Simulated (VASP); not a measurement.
# SnPt (P6_3/mmc) in VASP: single point with r2SCAN

Aim: the single point of SnPt with r2SCAN.

Everything below comes from runs of VASP 6.6.1. Logs are shortened: lines on timing, memory, paths and dates and some standing lists are left out, and cuts for length are marked.

## Step 1: The cell of the first run

The structure is hexagonal, space group P6_3/mmc (No. 194). Conventional cell: a = 4.080 Å, b = 4.080 Å, c = 5.443 Å, α = 90.00°, β = 90.00°, γ = 120.00°. Within 3.6 Å of Pt (site symmetry -3m) lie 6 Sn at 2.72 Å and 2 Pt at 2.72 Å. Sn (site symmetry -6m2) has 6 Pt at 2.72 Å and 6 Sn at 3.60 Å within 3.6 Å.

## Step 2: Single point, r2SCAN

File POSCAR:

```
SnPt
1.0
    4.0799390552      0.0000000000      0.0000000000
   -2.0399695276      3.5333308677      0.0000000000
    0.0000000000      0.0000000000      5.4431781208
Pt Sn
2 2
Direct
    0.0000000000      0.0000000000      0.0000000000
    0.0000000000      0.0000000000      0.5000000000
    0.3333333333      0.6666666667      0.2500000000
    0.6666666667      0.3333333333      0.7500000000
```

File INCAR.step1:

```
ALGO = Normal
EDIFF = 1E-4
ENCUT = 520
GGA = PE
ISMEAR = -1
LASPH = T
LCHARG = F
LREAL = F
LWAVE = T
NBANDS = 32
NELM = 60
PREC = Accurate
SIGMA = 0.05
```

File INCAR.step2:

```
ALGO = Normal
EDIFF = 1E-6
ENCUT = 520
ISIF = 2
ISMEAR = -1
ISTART = 1
LASPH = T
LCHARG = T
LELF = T
LMIXTAU = T
LREAL = F
LVHAR = T
LWAVE = F
METAGGA = R2SCAN
NBANDS = 32
NELM = 60
PREC = Accurate
SIGMA = 0.05
```

File KPOINTS:

```
k-points
0
Gamma
  7 7 5
```

Potentials or basis: VASP PAW PBE potentials, release 64 (Pt, Sn_d).

Command:

```console
cat potpaw_PBE.64/Pt/POTCAR potpaw_PBE.64/Sn_d/POTCAR > POTCAR
cp INCAR.step1 INCAR
mpirun -np 1 vasp_std > vasp.out
cp INCAR.step2 INCAR
mpirun -np 1 vasp_std > vasp.out
```

OUTCAR:

```text
EDIFF = 1E-6
   ENCUT = 520
   ISIF = 2
   ISMEAR = -1
   ISTART = 1
   LASPH = T
   LREAL = F
   METAGGA = R2SCAN
   NELM = 60
   PREC = Accurate

 ion  position               nearest neighbor table
   1  0.000  0.000  0.000-   3 2.72   4 2.72   4 2.72   3 2.72   4 2.72   3 2.72   2 2.72   2 2.72

   2  0.000  0.000  0.500-   3 2.72   4 2.72   4 2.72   3 2.72   4 2.72   3 2.72   1 2.72   1 2.72

   3  0.333  0.667  0.250-   1 2.72   2 2.72   1 2.72   2 2.72   1 2.72   2 2.72   4 3.60   4 3.60
                             4 3.60   4 3.60   4 3.60   4 3.60
   4  0.667  0.333  0.750-   1 2.72   2 2.72   1 2.72   2 2.72   1 2.72   2 2.72   3 3.60   3 3.60
                             3 3.60   3 3.60   3 3.60   3 3.60

  LATTYP: Found a hexagonal cell.
 ALAT       =     4.0799390552
 C/A-ratio  =     1.3341322130

  Lattice vectors:

 A1 = (   4.0799390552,   0.0000000000,   0.0000000000)
 A2 = (  -2.0399695276,   3.5333308677,   0.0000000000)
 A3 = (   0.0000000000,   0.0000000000,   5.4431781208)

Analysis of symmetry for initial positions (statically):
=====================================================================
 Subroutine PRICEL returns:
 Original cell was already a primitive cell.

 Routine SETGRP: Setting up the symmetry group for a
 hexagonal supercell.

 Subroutine GETGRP returns: Found 24 space group operations
 (whereof 12 operations were pure point group operations)
 out of a pool of 24 trial point group operations.

The static configuration has the point symmetry D_3d.
 The point group associated with its full space group is D_6h.

Analysis of symmetry for dynamics (positions and initial velocities):
=====================================================================
 Subroutine PRICEL returns:
 Original cell was already a primitive cell.

 Routine SETGRP: Setting up the symmetry group for a
 hexagonal supercell.

 Subroutine GETGRP returns: Found 24 space group operations
 (whereof 12 operations were pure point group operations)
 out of a pool of 24 trial point group operations.

The dynamic configuration has the point symmetry D_3d.
 The point group associated with its full space group is D_6h.

 Subroutine INISYM returns: Found 24 space group operations
 (whereof 12 operations are pure point group operations),
 and found     1 'primitive' translations

----------------------------------------------------------------------------------------

                                     Primitive cell

  volume of cell :      78.4676

  direct lattice vectors                    reciprocal lattice vectors
     4.079939055  0.000000000  0.000000000     0.245101700  0.141509533  0.000000000
    -2.039969528  3.533330868  0.000000000     0.000000000  0.283019065  0.000000000
     0.000000000  0.000000000  5.443178121     0.000000000  0.000000000  0.183716200

  length of vectors
     4.079939055  4.079939055  5.443178121     0.283019065  0.283019065  0.183716200

  position of ions in fractional coordinates (direct lattice)
     0.000000000  0.000000000  0.000000000
     0.000000000  0.000000000  0.500000000
     0.333333333  0.666666667  0.250000000
     0.666666667  0.333333333  0.750000000

  ion indices of the primitive-cell ions
   primitive index   ion index
                 1           1
                 2           2
                 3           3
                 4           4

----------------------------------------------------------------------------------------

 KPOINTS: k-points

Automatic generation of k-mesh.
 Grid dimensions read from file:
 generate k-points for:    7    7    5

 Generating k-lattice:

  Cartesian coordinates                     Fractional coordinates (reciprocal lattice)
     0.035014529  0.020215648  0.000000000     0.142857143  0.000000000  0.000000000
     0.000000000  0.040431295  0.000000000     0.000000000  0.142857143  0.000000000
     0.000000000  0.000000000  0.036743240     0.000000000  0.000000000  0.200000000

  Length of vectors
     0.040431295  0.040431295  0.036743240

  Shift w.r.t. Gamma in fractional coordinates (k-lattice)
     0.000000000  0.000000000  0.000000000

 Subroutine IBZKPT returns following result:
 ===========================================

 Found     24 irreducible k-points:

 Following reciprocal coordinates:
            Coordinates               Weight
  0.000000  0.000000  0.000000      1.000000
  0.142857 -0.000000  0.000000      6.000000
  0.285714  0.000000  0.000000      6.000000
  0.428571  0.000000  0.000000      6.000000
  0.142857  0.142857  0.000000      6.000000
  0.285714  0.142857  0.000000     12.000000
[... 16 lines left out ...]
  0.428571  0.142857  0.400000     12.000000
  0.285714  0.285714  0.400000     12.000000
   k-points           NKPTS =     24   k-points in BZ     NKDIM =     24   number of bands    NBANDS=     32
   number of dos      NEDOS =    301   number of ions     NIONS =      4
   total plane-waves  NPLWV =  36000
   dimension x,y,z NGX =    30 NGY =   30 NGZ =   40
   dimension x,y,z NGXF=    60 NGYF=   60 NGZF=   80
   ions per type =               2   2
   NGX,Y,Z   is equivalent  to a cutoff of  12.22, 12.22, 12.22 a.u.
   NGXF,Y,Z  is equivalent  to a cutoff of  24.45, 24.45, 24.43 a.u.
 SYSTEM =  unknown system
   PREC   = accura    normal or accurate (medium, high low for compatibility)
   ISTART =      1    job   : 0-new  1-cont  2-samecut
   ICHARG =      0    charge: 1-file 2-atom 10-const
   ISPIN  =      1    spin polarized calculation?
   LNONCOLLINEAR =      F non collinear calculations
   LSORBIT =      F    spin-orbit coupling
   LASPH  =      T    aspherical Exc in radial PAW
   ENCUT  =  520.0 eV  38.22 Ry    6.18 a.u.   7.59  7.59 10.12*2*pi/ulx,y,z
   NELM   =     60;   NELMIN=  2; NELMDL=  0     # of ELM steps
   EDIFF  = 0.1E-05   stopping-criterion for ELM
   LREAL  =      F    real-space projection
   EDIFFG = 0.1E-04   stopping-criterion for IOM
   NSW    =      0    number of steps for IOM
   IBRION =     -1    ionic relax: 0-MD 1-quasi-New 2-CG
   NFREE  =      0    steps in history (QN), initial steepest desc. (CG)
   ISIF   =      2    stress and relaxation
   ISYM   =      2    0-nonsym 1-usesym 2-fastsym
   POTIM  = 0.5000    time-step for ionic-motion
   TEBEG  =    0.0;   TEEND  =   0.0 temperature during run
   PSTRESS=    0.0 pullay stress
   NELECT =      48.0000    total number of electrons
   NUPDOWN=      -1.0000    fix difference up-down
   EMIN   =  10.00;   EMAX   =-10.00  energy-range for DOS
   EFERMI =   0.00;   METHOD = LEGACY
   ISMEAR =    -1;   SIGMA  =   0.05  broadening in eV -4-tet -1-fermi 0-gaus
   EFERMI_NEDOS =   21; number of points for ismear=-14 and -15
   IALGO  =     38    algorithm
   IMIX   =      4    mixing-type and parameters
     AMIX     =   0.40;   BMIX     =  1.00
     AMIX_MAG =   1.60;   BMIX_MAG =  1.00
  volume/ion in A,a.u.               =      19.62       132.38
  Fermi-wavevector in a.u.,A,eV,Ry     =   1.389713  2.626176 26.276956  1.931302
  Thomas-Fermi vector in A             =   2.513717
   LORBIT       =      0    0 simple, 1 ext, 2 COOP (PROOUT), +10 PAW based schemes
   METAGGA = R2SCAN    functional components
   LHFCALC =     F    Hartree Fock is set to
   AEXX    =    0.0000 exact exchange contribution
   IVDW    =     0    specifies the selected vdW correction
   LEPSILON=     F    determine dielectric tensor
   LRPA    =     F    only Hartree local field effects (RPA)
 non-spin polarized calculation
  energy-cutoff  :      520.00
  volume of cell :       78.47
 maximum number of plane-waves:      2139
   NGX = 15   NGY = 15   NGZ = 21

 number of electron      48.0000002 magnetization

 Free energy of the ion-electron system (eV)
  ---------------------------------------------------
  ext. energy  EPLUGINS =         0.00000000
  ---------------------------------------------------
  free energy    TOTEN  =      -154.85710853 eV

  energy without entropy =     -154.84502579  energy(sigma->0) =     -154.85106716

 E-fermi :  10.0527     XC(G=0): -12.8056

 val. band max:        9.9950783587   @ k =   0.1429   0.1429   0.0000
 cond. band min:      10.0935406778   @ k =   0.2857   0.0000   0.4000
 fundamental gap:      0.0984623190
 Fermi energy:        10.0526584631

 k-point     1 :       0.0000    0.0000    0.0000
  band No.  band energies     occupation
      1     -12.2874      2.00000
      2     -12.2874      2.00000
      3     -12.2309      2.00000
      4     -12.2308      2.00000
      5     -12.2116      2.00000
      6     -12.2102      2.00000
[... 24 lines left out ...]
     31      17.1557      0.00000
     32      17.1557      0.00000

 k-point     2 :       0.1429   -0.0000    0.0000
  band No.  band energies     occupation
      1     -12.2848      2.00000
      2     -12.2787      2.00000
      3     -12.2339      2.00000
      4     -12.2239      2.00000
      5     -12.2209      2.00000
      6     -12.2064      2.00000
[... 24 lines left out ...]
     31      17.5059      0.00000
     32      18.2858      0.00000

 k-point     3 :       0.2857    0.0000    0.0000
  band No.  band energies     occupation
      1     -12.2788      2.00000
      2     -12.2691      2.00000
      3     -12.2470      2.00000
      4     -12.2203      2.00000
      5     -12.2081      2.00000
      6     -12.2081      2.00000
[... 24 lines left out ...]
     31      17.3684      0.00000
     32      17.4461      0.00000

 k-point     4 :       0.4286    0.0000    0.0000
  band No.  band energies     occupation
      1     -12.2791      2.00000
      2     -12.2738      2.00000
      3     -12.2606      2.00000
      4     -12.2085      2.00000
      5     -12.2034      2.00000
      6     -12.1957      2.00000
[... 654 lines left out ...]
     31      18.8718      0.00000
     32      19.8190      0.00000

 k-point    23 :       0.4286    0.1429    0.4000
  band No.  band energies     occupation
      1     -12.2663      2.00000
      2     -12.2527      2.00000
      3     -12.2496      2.00000
      4     -12.2314      2.00000
      5     -12.2222      2.00000
      6     -12.2094      2.00000
[... 24 lines left out ...]
     31      19.5420      0.00000
     32      19.7330      0.00000

 k-point    24 :       0.2857    0.2857    0.4000
  band No.  band energies     occupation
      1     -12.2636      2.00000
      2     -12.2535      2.00000
      3     -12.2507      2.00000
      4     -12.2209      2.00000
      5     -12.2134      2.00000
      6     -12.2037      2.00000
[... 24 lines left out ...]
     31      18.8073      0.00000
     32      19.5572      0.00000

------------------------ aborting loop because EDIFF is reached ----------------------------------------

  FORCE on cell =-STRESS in cart. coord.  units (eV):
  Direction    XX          YY          ZZ          XY          YZ          ZX
  --------------------------------------------------------------------------------------
  -------------------------------------------------------------------------------------
  Total        2.6517603      2.6517603      2.6505567     -0.0000000      0.0000000      0.0000000
  in kB       54.1444958     54.1444958     54.1199216     -0.0000000      0.0000000      0.0000000
  external PRESSURE =      54.1363044 kB  Pullay stress =       0.0000000 kB

 VOLUME and BASIS-vectors are now :
 -----------------------------------------------------------------------------
  energy-cutoff  :      520.00
  volume of cell :       78.47
      direct lattice vectors                 reciprocal lattice vectors
     4.079939055  0.000000000  0.000000000     0.245101700  0.141509533  0.000000000
    -2.039969528  3.533330868  0.000000000     0.000000000  0.283019065  0.000000000
     0.000000000  0.000000000  5.443178121     0.000000000  0.000000000  0.183716200

 POSITION                                       TOTAL-FORCE (eV/Angst)
 -----------------------------------------------------------------------------------
      0.00000      0.00000      0.00000         0.000000      0.000000      0.000000
      0.00000      0.00000      2.72159         0.000000      0.000000      0.000000
     -0.00000      2.35555      1.36079        -0.000000      0.000000     -0.000000
      2.03997      1.17778      4.08238        -0.000000     -0.000000      0.000000
 -----------------------------------------------------------------------------------
    total drift:                               -0.000000      0.000000     -0.000000

  FREE ENERGIE OF THE ION-ELECTRON SYSTEM (eV)
  ---------------------------------------------------
  free  energy   TOTEN  =      -154.8571085262 eV

  energy  without entropy=     -154.8450257924  energy(sigma->0) =     -154.85106716
```

Wall time 2.4 min (1 thread of Intel Xeon Platinum 8559C (Emerald Rapids), shared host); peak memory 0.21 GiB.

What came out:

| Item | Value |
| --- | --- |
| Free energy | -154.8571 eV |
| Pressure | 5.4 GPa |
| Band gap on the k mesh | zero (band 24 reaches 12.54 eV, above the bottom of band 25 at 8.81 eV) |

Caveat: the PAW data sets were made with another functional, which shifts forces and pressure a little; spin-orbit coupling is left out, which moves the levels of the heavy elements.
